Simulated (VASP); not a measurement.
# BP, excitons with model screening: which settings are enough?

BP, F-43m (no. 216), 2 atoms in the cell. PBE, BSE with a model dielectric function; PAW potentials P_GW, B_GW (PBE set). VASP 6.6.1.

Wanted: first bright excitation within 0.05 eV; spectrum broadened by 0.3 eV (imaginary part of ε) within 12 %.

k mesh of the G0W0 step: 4 × 4 × 4; Optimised for: exciton energies.

POSCAR:
```
BP
1.0
    0.0000000000      2.2690000000      2.2690000000
    2.2690000000      0.0000000000      2.2690000000
    2.2690000000      2.2690000000      0.0000000000
P B
1 1
Direct
    0.7500000000      0.7500000000      0.7500000000
    0.0000000000      0.0000000000      0.0000000000
```

The series start from Conduction bands in the pairs: 4; Valence bands in the pairs: 3; Largest pair energy, which also ends the spectrum (eV): 25; Cutoff of the response function (eV): 120; Grid for exchange-like terms: Normal; k mesh: 6 × 6 × 6. Each series keeps the choices made before it, and each single choice may use up half of a tolerance. Times cover all steps of a run.

## Conduction bands in the pairs

| Conduction bands in the pairs | First bright excitation (eV) | Spectrum broadened by 0.3 eV (imaginary part of ε), largest deviation against the largest value | Time (s) |
|---|---|---|---|
| 1 | 3.689 | 22 % | 94 |
| 2 | 3.686 | 11 % | 111 |
| 4 | 3.687 | 1.4 % | 158 |
| 8 (reference) | 3.687 | 0 % | 261 |

## Valence bands in the pairs

| Valence bands in the pairs | First bright excitation (eV) | Spectrum broadened by 0.3 eV (imaginary part of ε), largest deviation against the largest value |
|---|---|---|
| 1 | 3.689 | 38 % |
| 2 | 3.687 | 2.8 % |
| 3 | 3.687 | 0.48 % |
| 4 (reference) | 3.687 | 0 % |

## Largest pair energy, which also ends the spectrum (eV)

| Largest pair energy, which also ends the spectrum (eV) | First bright excitation (eV) | Spectrum broadened by 0.3 eV (imaginary part of ε), largest deviation against the largest value | Time (s) |
|---|---|---|---|
| 9 | 3.687 | 16 % | 94 |
| 13 | 3.687 | 0.94 % | 99 |
| 18 | 3.687 | 0.067 % | 102 |
| 25 (reference) | 3.687 | 0 % | 99 |

## Cutoff of the response function (eV)

| Cutoff of the response function (eV) | First bright excitation (eV) | Spectrum broadened by 0.3 eV (imaginary part of ε), largest deviation against the largest value | Time (s) |
|---|---|---|---|
| 40 | 3.681 | 19 % | 100 |
| 80 | 3.684 | 8.6 % | 100 |
| 120 | 3.687 | 0.58 % | 99 |
| 180 (reference) | 3.687 | 0 % | 106 |

## Grid for exchange-like terms

| Grid for exchange-like terms | First bright excitation (eV) | Spectrum broadened by 0.3 eV (imaginary part of ε), largest deviation against the largest value | Time (s) |
|---|---|---|---|
| Normal | 3.687 | 0 % | 99 |
| Fast | 3.687 | 0.0052 % | 85 |

## k mesh

| k mesh | First bright excitation (eV) | Spectrum broadened by 0.3 eV (imaginary part of ε), largest deviation against the largest value |
|---|---|---|
| 4 × 4 × 4 | 3.530 | 73 % |
| 6 × 6 × 6 | 3.687 | 29 % |
| 8 × 8 × 8 (reference) | 3.758 | 0 % |

## Question

The rows run from the loosest to the tightest (no order: grid for exchange-like terms). For each series: choose the loosest value from which every tighter one stays within half of the tolerance; where there is no order, keep the first row unless others stay within half of the tolerance and take at least 30 % less time, and then take the fastest.

## Answer

- Conduction bands in the pairs: 4
- Valence bands in the pairs: 2
- Largest pair energy, which also ends the spectrum (eV): 13
- Cutoff of the response function (eV): 120
- Grid for exchange-like terms: Normal
- k mesh: 8 × 8 × 8, the tightest run, since the next looser one is off by more than half of the tolerance (convergence isn't shown beyond it)

## All choices together

| Input | First bright excitation (eV) | Spectrum broadened by 0.3 eV (imaginary part of ε), largest deviation against the largest value |
|---|---|---|
| no scissor, one pair of bands, coarse mesh (naive) | 2.976 | 71 % |
| chosen settings | 3.758 | 3.6 % |
| reference settings throughout | 3.758 | 0 % |

The chosen settings stay within the tolerance of the reference run, but the reference itself isn't shown to be converged in: k mesh.

## The input

INCAR.step1:
```
EDIFF = 1E-8
ENCUT = 320
ISMEAR = 0
KPAR = 4
LASPH = True
LCHARG = False
LEPSILON = True
LRPA = True
LWAVE = False
PREC = Accurate
SIGMA = 0.02
```

INCAR.step2, as INCAR.step1 but for:
```
- LEPSILON = True
- LRPA = True
- LWAVE = False
+ LWAVE = True
```

INCAR.step3:
```
ALGO = Exact
EDIFF = 1E-7
ENCUT = 320
ISMEAR = 0
ISTART = 1
KPAR = 4
LASPH = True
LCHARG = False
LOPTICS = True
LWAVE = True
NBANDS = 64
NEDOS = 2000
NELM = 1
PREC = Accurate
SIGMA = 0.02
```

INCAR.step4:
```
ALGO = EVGW0
ENCUT = 320
ENCUTGW = 120
ISMEAR = 0
ISTART = 1
KPAR = 4
LASPH = True
LCHARG = False
LWAVE = True
NBANDS = 64
NBANDSGW = 20
NELMGW = 1
NOMEGA = 96
OMEGAMAX = 20
PREC = Accurate
PRECFOCK = Fast
SIGMA = 0.02
```

INCAR.step5:
```
EDIFF = 1E-7
ENCUT = 320
ISMEAR = 0
KPAR = 4
LASPH = True
LCHARG = False
LOPTICS = True
LWAVE = True
NBANDS = 16
NEDOS = 2000
PREC = Accurate
SIGMA = 0.02
```

INCAR.step6:
```
AEXX = 0.1116
ALGO = TDHF
ANTIRES = 0
CSHIFT = 0.15
EDIFF = 1E-7
ENCUT = 320
ENCUTGW = 120
HFSCREEN = 1.29
IBSE = 2
ISMEAR = 0
ISTART = 1
KPAR = 4
LADDER = True
LASPH = True
LCHARG = False
LFXC = False
LHARTREE = True
LHFCALC = True
LMODELHF = True
LWAVE = False
NBANDS = 16
NBANDSO = 2
NBANDSV = 4
NBSEEIG = 4
NOMEGA = 1000
OMEGAMAX = 13
PREC = Accurate
PRECFOCK = Normal
SCISSOR = 0.563
SIGMA = 0.02
```

KPOINTS.step1:
```
k-points
0
Gamma
  8 8 8
```

KPOINTS.step2:
```
k-points
0
Gamma
  4 4 4
```

KPOINTS.step5:
```
Automatic mesh
0
Gamma
  8 8 8
  0 0 0
```

Commands (each step's output is kept before the next begins):
```
cat potpaw_PBE.64/P_GW/POTCAR potpaw_PBE.64/B_GW/POTCAR > POTCAR
cp INCAR.step1 INCAR
cp KPOINTS.step1 KPOINTS
mpirun -np 4 vasp_std > vasp.out
rm WAVECAR CHG
cp INCAR.step2 INCAR
cp KPOINTS.step2 KPOINTS
mpirun -np 4 vasp_std > vasp.out
cp INCAR.step3 INCAR
mpirun -np 4 vasp_std > vasp.out
cp INCAR.step4 INCAR
mpirun -np 4 vasp_std > vasp.out
rm W*.tmp WAVECAR CHG WAVEDER
cp INCAR.step5 INCAR
cp KPOINTS.step5 KPOINTS
mpirun -np 4 vasp_std > vasp.out
cp INCAR.step6 INCAR
mpirun -np 4 vasp_std > vasp.out
```

Limits: The 8×8×8 mesh is coarse for a spectrum: peaks stand apart that a denser mesh merges; the scissor comes from a small G0W0 step, so absolute energies aren't converged; the pairs hold 2 valence and 4 conduction bands, and what lies beyond is missing from ε; spectra are compared up to 13 eV; SCISSOR follows the smallest gap; the direct gap's correction is 0.84 eV, so direct excitations lie about 0.3 eV too low; so few valence bands can cut through the threefold valence top of a cubic crystal, which spoils intensities and symmetry; the energy is what holds.

The chosen input took VASP 6.6.1 184 s on 4 cores (AMD EPYC 7R43 (Zen 3)), a shared host.

## An input that fails: no ladder

It runs to its end, but against the unchanged starting input it is off by 0.279 eV in the first bright excitation, 64 % in the spectrum broadened by 0.3 eV (imaginary part of ε).

Changes against the starting input:
```
(step 6)
- LADDER = True
+ LADDER = False
```
